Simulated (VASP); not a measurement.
# Cd4Te3Se (Pmm2) in VASP: single point with PBEsol

Aim: the single point of Cd4Te3Se with PBEsol.

Everything below comes from runs of VASP 6.6.1. Logs are shortened: lines on timing, memory, paths and dates and some standing lists are left out, and cuts for length are marked.

## Step 1: The cell of the first run

It takes space group Pmm2 (No. 25, orthorhombic). The conventional cell has a = 4.572 Å, b = 9.154 Å, c = 6.431 Å, α = 90.00°, β = 90.00°, γ = 90.00°. Within 3.6 Å of Cd (site symmetry mm2) lie 2 Se at 2.71 Å and 2 Te at 2.83 Å. Within 3.5 Å of Cd (site symmetry m) lie 1 Se at 2.68 Å and 3 Te at 2.83 to 2.85 Å. Within 3.7 Å of Cd (site symmetry mm2) lie 4 Te at 2.82 to 2.83 Å. Within 3.7 Å of Te (site symmetry m) lie 4 Cd at 2.82 to 2.83 Å. Te (site symmetry mm2) has 4 Cd at 2.83 to 2.85 Å within 3.7 Å. Within 3.5 Å of Se (site symmetry mm2) lie 4 Cd at 2.68 to 2.71 Å.

## Step 2: Single point, PBEsol

Input file INCAR:

```
ALGO = Normal
EDIFF = 1E-6
ENCUT = 520
GGA = PS
ISIF = 2
ISMEAR = 0
LASPH = True
LCHARG = True
LELF = True
LREAL = False
LVHAR = True
LWAVE = False
NBANDS = 46
NELM = 80
PREC = Accurate
SIGMA = 0.1
```

Input file KPOINTS:

```
k-points
0
Gamma
  4 2 4
```

Input file POSCAR:

```
Cd4Te3Se
1.0
    4.5719449500      0.0000000000      0.0000000000
    0.0000000000      9.1540774000      0.0000000000
    0.0000000000      0.0000000000      6.4310369800
Cd Te Se
4 3 1
Direct
    0.0000000000      0.0000000000      0.9776872700
    0.5000000000      0.7624989600      0.5090066300
    0.0000000000      0.5000000000      0.0059773800
    0.5000000000      0.2375010400      0.5090066300
    0.0000000000      0.7566805500      0.2497756900
    0.5000000000      0.5000000000      0.7471231900
    0.0000000000      0.2433194500      0.2497756900
    0.5000000000      0.0000000000      0.7516485300
```

Potentials or basis: VASP PAW PBE potentials, release 64 (Cd, Te, Se).

Launch:

```
cat potpaw_PBE.64/Cd/POTCAR potpaw_PBE.64/Te/POTCAR potpaw_PBE.64/Se/POTCAR > POTCAR
mpirun -np 1 vasp_std > vasp.out
```

OUTCAR:

```text
EDIFF = 1E-6
   ENCUT = 520
   GGA = PS
   ISIF = 2
   ISMEAR = 0
   LASPH = True
   LREAL = False
   NELM = 80
   PREC = Accurate

 ion  position               nearest neighbor table
   1  0.000  0.000  0.978-   8 2.71   8 2.71   5 2.83   7 2.83
   2  0.500  0.762  0.509-   8 2.68   5 2.83   5 2.83   6 2.85
   3  0.000  0.500  0.006-   5 2.82   7 2.82   6 2.83   6 2.83
   4  0.500  0.238  0.509-   8 2.68   7 2.83   7 2.83   6 2.85
   5  0.000  0.757  0.250-   3 2.82   2 2.83   2 2.83   1 2.83
   6  0.500  0.500  0.747-   3 2.83   3 2.83   4 2.85   2 2.85
   7  0.000  0.243  0.250-   3 2.82   4 2.83   4 2.83   1 2.83
   8  0.500  0.000  0.752-   2 2.68   4 2.68   1 2.71   1 2.71

  LATTYP: Found a simple orthorhombic cell.
 ALAT       =     4.5719449500
 B/A-ratio  =     1.4066304495
 C/A-ratio  =     2.0022282639

  Lattice vectors:

 A1 = (  -4.5719449500,   0.0000000000,   0.0000000000)
 A2 = (   0.0000000000,   0.0000000000,   6.4310369800)
 A3 = (   0.0000000000,   9.1540774000,   0.0000000000)

Analysis of symmetry for initial positions (statically):
=====================================================================
 Subroutine PRICEL returns:
 Original cell was already a primitive cell.

 Routine SETGRP: Setting up the symmetry group for a
 simple orthorhombic supercell.

 Subroutine GETGRP returns: Found  4 space group operations
 (whereof  4 operations were pure point group operations)
 out of a pool of  8 trial point group operations.

The static configuration has the point symmetry C_2v.

Analysis of symmetry for dynamics (positions and initial velocities):
=====================================================================
 Subroutine PRICEL returns:
 Original cell was already a primitive cell.

 Routine SETGRP: Setting up the symmetry group for a
 simple orthorhombic supercell.

 Subroutine GETGRP returns: Found  4 space group operations
 (whereof  4 operations were pure point group operations)
 out of a pool of  8 trial point group operations.

The dynamic configuration has the point symmetry C_2v.

 Subroutine INISYM returns: Found  4 space group operations
 (whereof  4 operations are pure point group operations),
 and found     1 'primitive' translations

----------------------------------------------------------------------------------------

                                     Primitive cell

  volume of cell :     269.1514

  direct lattice vectors                    reciprocal lattice vectors
     4.571944950  0.000000000  0.000000000     0.218725293  0.000000000  0.000000000
     0.000000000  9.154077400  0.000000000     0.000000000  0.109240938  0.000000000
     0.000000000  0.000000000  6.431036980     0.000000000  0.000000000  0.155495918

  length of vectors
     4.571944950  9.154077400  6.431036980     0.218725293  0.109240938  0.155495918

  position of ions in fractional coordinates (direct lattice)
     0.000000000  0.000000000  0.977687270
     0.500000000  0.762498960  0.509006630
     0.000000000  0.500000000  0.005977380
     0.500000000  0.237501040  0.509006630
     0.000000000  0.756680550  0.249775690
     0.500000000  0.500000000  0.747123190
     0.000000000  0.243319450  0.249775690
     0.500000000  0.000000000  0.751648530

  ion indices of the primitive-cell ions
   primitive index   ion index
                 1           1
                 2           2
                 3           3
                 4           4
                 5           5
                 6           6
                 7           7
                 8           8

----------------------------------------------------------------------------------------

 KPOINTS: k-points

Automatic generation of k-mesh.
 Grid dimensions read from file:
 generate k-points for:    4    2    4

 Generating k-lattice:

  Cartesian coordinates                     Fractional coordinates (reciprocal lattice)
     0.054681323  0.000000000  0.000000000     0.250000000  0.000000000  0.000000000
     0.000000000  0.054620469  0.000000000     0.000000000  0.500000000  0.000000000
     0.000000000  0.000000000  0.038873980     0.000000000  0.000000000  0.250000000

  Length of vectors
     0.054681323  0.054620469  0.038873980

  Shift w.r.t. Gamma in fractional coordinates (k-lattice)
     0.000000000  0.000000000  0.000000000

 Subroutine IBZKPT returns following result:
 ===========================================

 Found     18 irreducible k-points:

 Following reciprocal coordinates:
            Coordinates               Weight
  0.000000  0.000000  0.000000      1.000000
  0.250000  0.000000  0.000000      2.000000
  0.500000  0.000000  0.000000      1.000000
  0.000000  0.500000  0.000000      1.000000
  0.250000  0.500000  0.000000      2.000000
  0.500000  0.500000  0.000000      1.000000
[... 10 lines left out ...]
  0.250000  0.500000  0.500000      2.000000
  0.500000  0.500000  0.500000      1.000000
   k-points           NKPTS =     18   k-points in BZ     NKDIM =     18   number of bands    NBANDS=     46
   number of dos      NEDOS =    301   number of ions     NIONS =      8
   total plane-waves  NPLWV = 120960
   dimension x,y,z NGX =    36 NGY =   70 NGZ =   48
   dimension x,y,z NGXF=    72 NGYF=  140 NGZF=   96
   ions per type =               4   3   1
   NGX,Y,Z   is equivalent  to a cutoff of  13.09, 12.71, 12.41 a.u.
   NGXF,Y,Z  is equivalent  to a cutoff of  26.18, 25.43, 24.82 a.u.
 SYSTEM =  unknown system
   PREC   = accura    normal or accurate (medium, high low for compatibility)
   ISTART =      0    job   : 0-new  1-cont  2-samecut
   ICHARG =      2    charge: 1-file 2-atom 10-const
   ISPIN  =      1    spin polarized calculation?
   LNONCOLLINEAR =      F non collinear calculations
   LSORBIT =      F    spin-orbit coupling
   LASPH  =      T    aspherical Exc in radial PAW
   ENCUT  =  520.0 eV  38.22 Ry    6.18 a.u.   8.50 17.02 11.96*2*pi/ulx,y,z
   NELM   =     80;   NELMIN=  2; NELMDL= -5     # of ELM steps
   EDIFF  = 0.1E-05   stopping-criterion for ELM
   LREAL  =      F    real-space projection
   EDIFFG = 0.1E-04   stopping-criterion for IOM
   NSW    =      0    number of steps for IOM
   IBRION =     -1    ionic relax: 0-MD 1-quasi-New 2-CG
   NFREE  =      0    steps in history (QN), initial steepest desc. (CG)
   ISIF   =      2    stress and relaxation
   ISYM   =      2    0-nonsym 1-usesym 2-fastsym
   POTIM  = 0.5000    time-step for ionic-motion
   TEBEG  =    0.0;   TEEND  =   0.0 temperature during run
   PSTRESS=    0.0 pullay stress
   NELECT =      72.0000    total number of electrons
   NUPDOWN=      -1.0000    fix difference up-down
   EMIN   =  10.00;   EMAX   =-10.00  energy-range for DOS
   EFERMI =   0.00;   METHOD = LEGACY
   ISMEAR =     0;   SIGMA  =   0.10  broadening in eV -4-tet -1-fermi 0-gaus
   EFERMI_NEDOS =   21; number of points for ismear=-14 and -15
   IALGO  =     38    algorithm
   IMIX   =      4    mixing-type and parameters
     AMIX     =   0.40;   BMIX     =  1.00
     AMIX_MAG =   1.60;   BMIX_MAG =  1.00
  volume/ion in A,a.u.               =      33.64       227.04
  Fermi-wavevector in a.u.,A,eV,Ry     =   1.054841  1.993360 15.139046  1.112689
  Thomas-Fermi vector in A             =   2.190016
   LORBIT       =      0    0 simple, 1 ext, 2 COOP (PROOUT), +10 PAW based schemes
   GGA     = PS    functional components
   LHFCALC =     F    Hartree Fock is set to
   AEXX    =    0.0000 exact exchange contribution
   IVDW    =     0    specifies the selected vdW correction
   LEPSILON=     F    determine dielectric tensor
   LRPA    =     F    only Hartree local field effects (RPA)
 non-spin polarized calculation
 Gauss-broadening in eV      SIGMA  =   0.10
  energy-cutoff  :      520.00
  volume of cell :      269.15
 maximum number of plane-waves:      7312
 NGX is ok and might be reduce to    36
   NGX = 17   NGY = 35   NGZ = 23

 number of electron      71.9999997 magnetization

 Free energy of the ion-electron system (eV)
  ---------------------------------------------------
  ext. energy  EPLUGINS =         0.00000000
  ---------------------------------------------------
  free energy    TOTEN  =       -22.47562671 eV

  energy without entropy =      -22.47554214  energy(sigma->0) =      -22.47558443

 E-fermi :   1.8913     XC(G=0):  -8.7042

 val. band max:        1.6950088365   @ k =   0.0000   0.0000   0.0000
 cond. band min:       2.0849017849   @ k =   0.0000   0.0000   0.0000
 fundamental gap:      0.3898929484
 Fermi energy:         1.8912508616

 k-point     1 :       0.0000    0.0000    0.0000
  band No.  band energies     occupation
      1     -10.7649      2.00000
      2      -9.2122      2.00000
      3      -8.9487      2.00000
      4      -8.8491      2.00000
      5      -6.4567      2.00000
      6      -6.4527      2.00000
[... 38 lines left out ...]
     45       6.6984      0.00000
     46       6.8781      0.00000

 k-point     2 :       0.2500    0.0000    0.0000
  band No.  band energies     occupation
      1     -10.7120      2.00000
      2      -9.1003      2.00000
      3      -8.8861      2.00000
      4      -8.8356      2.00000
      5      -6.4292      2.00000
      6      -6.4119      2.00000
[... 38 lines left out ...]
     45       6.8146      0.00000
     46       7.1683      0.00000

 k-point     3 :       0.5000    0.0000    0.0000
  band No.  band energies     occupation
      1     -10.6587      2.00000
      2      -8.9538      2.00000
      3      -8.8531      2.00000
      4      -8.8239      2.00000
      5      -6.3807      2.00000
      6      -6.3727      2.00000
[... 38 lines left out ...]
     45       7.2334      0.00000
     46       7.4613      0.00000

 k-point     4 :       0.0000    0.5000    0.0000
  band No.  band energies     occupation
      1     -10.7621      2.00000
      2      -9.1808      2.00000
      3      -9.0148      2.00000
      4      -8.8212      2.00000
      5      -6.4483      2.00000
      6      -6.4224      2.00000
[... 626 lines left out ...]
     45       7.3483      0.00000
     46       7.4205      0.00000

 k-point    17 :       0.2500    0.5000    0.5000
  band No.  band energies     occupation
      1     -10.7022      2.00000
      2      -8.9579      2.00000
      3      -8.9445      2.00000
      4      -8.9177      2.00000
      5      -6.3916      2.00000
      6      -6.3912      2.00000
[... 38 lines left out ...]
     45       7.1889      0.00000
     46       7.2920      0.00000

 k-point    18 :       0.5000    0.5000    0.5000
  band No.  band energies     occupation
      1     -10.6562      2.00000
      2      -8.8947      2.00000
      3      -8.8818      2.00000
      4      -8.8540      2.00000
      5      -6.3823      2.00000
      6      -6.3718      2.00000
[... 38 lines left out ...]
     45       7.5558      0.00000
     46       7.6186      0.00000

------------------------ aborting loop because EDIFF is reached ----------------------------------------

  FORCE on cell =-STRESS in cart. coord.  units (eV):
  Direction    XX          YY          ZZ          XY          YZ          ZX
  --------------------------------------------------------------------------------------
  -------------------------------------------------------------------------------------
  Total       -1.7406114     -1.7151562     -2.0177403      0.0000000      0.0000000      0.0000000
  in kB      -10.3613379    -10.2098106    -12.0110026      0.0000000      0.0000000      0.0000000
  external PRESSURE =     -10.8607170 kB  Pullay stress =       0.0000000 kB

 VOLUME and BASIS-vectors are now :
 -----------------------------------------------------------------------------
  energy-cutoff  :      520.00
  volume of cell :      269.15
      direct lattice vectors                 reciprocal lattice vectors
     4.571944950  0.000000000  0.000000000     0.218725293  0.000000000  0.000000000
     0.000000000  9.154077400  0.000000000     0.000000000  0.109240938  0.000000000
     0.000000000  0.000000000  6.431036980     0.000000000  0.000000000  0.155495918

 POSITION                                       TOTAL-FORCE (eV/Angst)
 -----------------------------------------------------------------------------------
      0.00000      0.00000      6.28754        -0.000000     -0.000000      0.006864
      2.28597      6.97997      3.27344         0.000000     -0.013651     -0.021026
      0.00000      4.57704      0.03844        -0.000000     -0.000000      0.002917
      2.28597      2.17410      3.27344         0.000000      0.013651     -0.021026
      0.00000      6.92671      1.60632        -0.000000      0.001973     -0.001156
      2.28597      4.57704      4.80478        -0.000000     -0.000000      0.028756
      0.00000      2.22737      1.60632        -0.000000     -0.001973     -0.001156
      2.28597      0.00000      4.83388        -0.000000     -0.000000      0.005826
 -----------------------------------------------------------------------------------
    total drift:                                0.000000      0.000000      0.000146

  FREE ENERGIE OF THE ION-ELECTRON SYSTEM (eV)
  ---------------------------------------------------
  free  energy   TOTEN  =       -22.4756267114 eV

  energy  without entropy=      -22.4755421413  energy(sigma->0) =      -22.47558443
```

It used 440 s of CPU time on 1 thread of AMD EPYC 7R13 Processor (Zen 3), with other jobs on the host.

Results:

- Free energy: -22.4756 eV
- Pressure: -1.1 GPa
- Largest force: 0.029 eV/Å
- Band gap on the k mesh: 0.39 eV, direct

Forces in eV/Å, atoms in the order of the input:
```
Cd   0.000  0.000  0.007
Cd   0.000 -0.014 -0.021
Cd   0.000  0.000  0.003
Cd   0.000  0.014 -0.021
Te   0.000  0.002 -0.001
Te   0.000  0.000  0.029
Te   0.000 -0.002 -0.001
Se   0.000  0.000  0.006
```

Caveat: the PAW data sets were made with another functional, which shifts forces and pressure a little; spin-orbit coupling is left out, which moves the levels of the heavy elements.
